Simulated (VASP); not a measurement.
Here is a VASP 6.6.1 calculation.

Contents of INCAR:

```
PREC = Accurate
ENCUT = 600
EDIFF = 1E-7
ISMEAR = -1
SIGMA = 0.05
LREAL = F
LASPH = T
NELM = 80
ALGO = Normal
ISIF = 3
LWAVE = F
LCHARG = F
GGA = PE
IBRION = 2
NSW = 40
EDIFFG = -0.01
PSTRESS = 20
```

Contents of KPOINTS:

```
Automatic mesh
0
Gamma
  8 8 8
```

File POSCAR:

```
YCu
1.0
    3.4581153900      0.0000000000      0.0000000000
    0.0000000000      3.4581153900      0.0000000000
    0.0000000000      0.0000000000      3.4581153900
Y Cu
1 1
Direct
    0.0000000000      0.0000000000      0.0000000000
    0.5000000000      0.5000000000      0.5000000000
```

Potentials or basis: VASP PAW PBE potentials, release 64 (Y_sv, Cu).

The run is started by

```sh
$ cat potpaw_PBE.64/Y_sv/POTCAR potpaw_PBE.64/Cu/POTCAR > POTCAR
$ mpirun -np 1 vasp_std > vasp.out
```

Q: Predict the space group after relaxing (to 0.05 Å).

A: Pm-3m (No. 221).

Q: Estimate the band gap on the k mesh.

A: None (metal or under the smearing width).

Q: Estimate the relaxed cell.

A: a = 3.450 Å, b = 3.450 Å, c = 3.450 Å, α = 90.00°, β = 90.00°, γ = 90.00°.

Q: What does it give for the relaxed volume?

A: 20.53 Å³/atom.

Final structure:
```cif
data_structure
_symmetry_space_group_name_H-M 'P 1'
_symmetry_Int_Tables_number 1
_cell_length_a 3.4499
_cell_length_b 3.4499
_cell_length_c 3.4499
_cell_angle_alpha 90.000
_cell_angle_beta 90.000
_cell_angle_gamma 90.000
_cell_volume 41.06
loop_
_atom_site_label
_atom_site_type_symbol
_atom_site_fract_x
_atom_site_fract_y
_atom_site_fract_z
_atom_site_occupancy
Y1 Y 0.00000 0.00000 0.00000 1
Cu1 Cu 0.50000 0.50000 0.50000 1
```

Caveat: the cell is relaxed towards a set pressure, so the enthalpy falls and the energy may rise.

The PBE cell relaxation behind this (2 atoms in its input) needed 68 s of wall time on one MPI rank of Intel Xeon Platinum 8488C (Sapphire Rapids). The host was shared, so the time is rough.
